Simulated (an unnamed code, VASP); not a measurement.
# Rb3ZnBr5 (Pnma) in two plane-wave programs, part 2 of 2

Aim: how closely do two programs agree when they are given the same cell, functional and k mesh? Of the first pair: The structure shown is the start of the unnamed-code relaxation below; VASP solves that cell, so the two are compared at the walk's first step.

VASP 6.6.1 and the unnamed code.

So far. Step 3 (VASP: single point, PBEsol, start cell, pair 1): The run ends at a pressure of -0.52 GPa, with forces up to 0.062 eV/Å.

### Step 4. Differences

Known differences besides the potentials themselves: the cutoff is 420 eV in the unnamed code and 400 eV in VASP (PREC = Accurate, projectors in real space); the unnamed code makes its cores anew for this functional, VASP keeps those of its PBE data sets. Total energies have different zeros and are not compared.

The largest component of a force difference here is 21 meV/Å.

### Step 5. The unnamed code: relaxation, PBEsol

This run makes the geometry at which the two programs are then compared. The cell compared in this pair holds 1245.24 Å³, against 1290.64 Å³ for the pair before.

The structure compared here is the end of the unnamed-code relaxation.

This is the run of step 2 again, met here at its other cell.

### Step 6. VASP: single point, PBEsol, relaxed cell, pair 2

The same cell, functional, mesh and smearing now go to VASP, with its own data sets.

File INCAR:

```
SYSTEM = Rb3ZnBr5
PREC = Accurate
ENCUT = 500
EDIFF = 1E-06
NELM = 120
ISMEAR = -1
SIGMA = 0.01
LREAL = Auto
ALGO = Normal
GGA = PS
NBANDS = 176
LORBIT = 11
LWAVE = .FALSE.
LCHARG = .FALSE.
ISIF = 2
LASPH = .TRUE.
GGA_COMPAT = .FALSE.
EFERMI = MIDGAP
KPAR = 4
```

File POSCAR:

```
Rb3ZnBr5
1.0
    8.9686190916      0.0000000000      0.0000000000
    0.0000000000     10.4119739937      0.0000000000
    0.0000000000      0.0000000000     13.3350520582
Rb Zn Br
12 4 20
Direct
    0.9123823645      0.0189645034      0.6709580284
    0.5876176355      0.9810354966      0.1709580284
    0.5876176355      0.5189645034      0.1709580284
    0.0876176355      0.5189645034      0.3290419716
    0.0876176355      0.9810354966      0.3290419716
    0.4123823645      0.0189645034      0.8290419716
    0.5836985383      0.7500000000      0.4523705419
    0.9163014617      0.2500000000      0.9523705419
    0.0836985383      0.7500000000      0.0476294581
    0.4163014617      0.2500000000      0.5476294581
    0.4123823645      0.4810354966      0.8290419716
    0.9123823645      0.4810354966      0.6709580284
    0.6886334774      0.7500000000      0.8917655563
    0.3113665226      0.2500000000      0.1082344437
    0.1886334774      0.7500000000      0.6082344437
    0.8113665226      0.2500000000      0.3917655563
    0.6644645408      0.2500000000      0.7368945316
    0.3143753170      0.5564065369      0.5636208770
    0.8677554470      0.2500000000      0.2168760211
    0.8355354592      0.7500000000      0.2368945316
    0.6322445530      0.7500000000      0.7168760211
    0.6856246830      0.4435934631      0.4363791230
    0.8143753170      0.5564065369      0.9363791230
    0.5381662508      0.2500000000      0.0112346584
    0.9618337492      0.7500000000      0.5112346584
    0.1644645408      0.2500000000      0.7631054684
    0.8143753170      0.9435934631      0.9363791230
    0.3143753170      0.9435934631      0.5636208770
    0.3355354592      0.7500000000      0.2631054684
    0.1856246830      0.0564065369      0.0636208770
    0.6856246830      0.0564065369      0.4363791230
    0.1322445530      0.7500000000      0.7831239789
    0.3677554470      0.2500000000      0.2831239789
    0.0381662508      0.2500000000      0.4887653416
    0.1856246830      0.4435934631      0.0636208770
    0.4618337492      0.7500000000      0.9887653416
```

File KPOINTS:

```
Automatic mesh
0
Gamma
3 3 2
0 0 0
```

The projector-augmented-wave data sets are Rb_sv, Zn and Br (PBE family, release 64).

Launch:

```
$ mpirun -np 4 vasp_std
```

Numbers of over 12 decimals in the logs are rounded to 6 here.

Output:

```text
[banner, memory and clock lines left out]
running    4 mpi-ranks, on    1 nodes
[...]
[... a notice as in an earlier step ...]

 LDA part: xc-table for (Slater+PW92), standard interpolation
 POSCAR, INCAR and KPOINTS ok, starting setup
[...]
entering main loop
       N       E                     dE             d eps       ncg     rms          rms(c)
DAV:   1     0.239429213810E+04    0.23943E+04   -0.12292E+05  2816   0.146E+03
DAV:   2     0.190522620184E+03   -0.22038E+04   -0.21394E+04  3408   0.326E+02
DAV:   3    -0.102626148408E+03   -0.29315E+03   -0.29219E+03  3424   0.129E+02
DAV:   4    -0.112292378936E+03   -0.96662E+01   -0.96342E+01  3304   0.281E+01
[...]
DAV:  14    -0.109045881160E+03   -0.11702E-04   -0.40023E-05  3376   0.201E-02    0.979E-03
DAV:  15    -0.109045885071E+03   -0.39107E-05   -0.10519E-05  3152   0.118E-02    0.462E-03
DAV:  16    -0.109045886029E+03   -0.95838E-06   -0.38210E-06  2472   0.466E-03
   1 F= -.10904589E+03 E0= -.10904589E+03  d E =0.000000E+00
```

Parts of OUTCAR (step 6):

```text
  Total        0.3757572      0.5257755      0.4122874      0.0000000      0.0000000      0.0000000
  in kB        0.4834645      0.6764841      0.5304657      0.0000000      0.0000000      0.0000000
  external PRESSURE =       0.5634714 kB  Pullay stress =       0.0000000 kB

 POSITION                                       TOTAL-FORCE (eV/Angst)
 -----------------------------------------------------------------------------------
      8.18281      0.19746      8.94726         0.001774     -0.001536     -0.000345
      5.27012     10.21452      2.27973        -0.001774      0.001536     -0.000345
      5.27012      5.40344      2.27973        -0.001774     -0.001536     -0.000345
      0.78581      5.40344      4.38779        -0.001774     -0.001536      0.000345
      0.78581     10.21452      4.38779        -0.001774      0.001536      0.000345
      3.69850      0.19746     11.05532         0.001774     -0.001536      0.000345
      5.23497      7.80898      6.03238         0.001443      0.000000      0.000899
      8.21796      2.60299     12.69991        -0.001443      0.000000      0.000899
      0.75066      7.80898      0.63514         0.001443      0.000000     -0.000899
      3.73365      2.60299      7.30267        -0.001443      0.000000     -0.000899
      3.69850      5.00853     11.05532         0.001774      0.001536      0.000345
      8.18281      5.00853      8.94726         0.001774      0.001536     -0.000345
      6.17609      7.80898     11.89174         0.003615      0.000000     -0.001771
      2.79253      2.60299      1.44331        -0.003615      0.000000      0.001771
[...]
-----------------------------------------------------------------------------------
    total drift:                               -0.000000      0.000000      0.000000

  FREE ENERGIE OF THE ION-ELECTRON SYSTEM (eV)
  ---------------------------------------------------
  free  energy   TOTEN  =      -109.0458860293 eV

  energy  without entropy=     -109.0458860293  energy(sigma->0) =     -109.04588603

[... 1 part as in an earlier step ...]

[... 2 further parts left out ...]
[key lines of the parts left out:]
E-fermi :   0.8241
```

The run ends at a pressure of 0.06 GPa, with forces up to 0.022 eV/Å.

### Step 7. Comparison

What differs besides the data sets and the points named for the pairs above, as far as they apply: the cutoff is 420 eV in the unnamed code and 500 eV in VASP (PREC = Accurate, projectors in real space); the unnamed code's pressure holds a Pulay correction, VASP's none. Total energies have different zeros and are not compared.

Both answers:

```csv
quantity,unnamed code,VASP,difference
pressure (GPa),0.00,0.06,-0.06
gap on the k mesh (eV),3.634,3.633,+0.001
```

The largest component of a force difference here is 23 meV/Å. A gap on the mesh is an upper bound, since the band edges may lie between its points.

### Step 8. Results

```json
{
  "r.m.s. force difference (single point, PBEsol, start cell, pair 1)": "8.2 meV/Å",
  "difference in gap on the k mesh (single point, PBEsol, relaxed cell, pair 2)": "9.7e-4 eV",
  "r.m.s. force difference (single point, PBEsol, relaxed cell, pair 2)": "8.2 meV/Å"
}
```

**Reading.** The r.m.s. force difference is 8.2 meV/Å (single point, PBEsol, relaxed cell, pair 2), within the 12 meV/Å picked in this series as the mark of a large difference. Such differences can come from data sets, numerical settings and the points named under the comparisons, not from the functional's error against experiment.

[Lines on the potential files, build, host, timing and source positions are cut from VASP's logs without a mark.]

[Logs are printed without paths, hosts, clocks, repeated set-up lines and the standing remarks that a program may print on its own settings, such as how far it seeks lower states.]

[Hosts, paths, dates, database ids (printed as entryN), source tags and the programs' standing remarks are cut or masked in the printed files.]

[VASP runs that did not converge can be left out without a line of their own.]
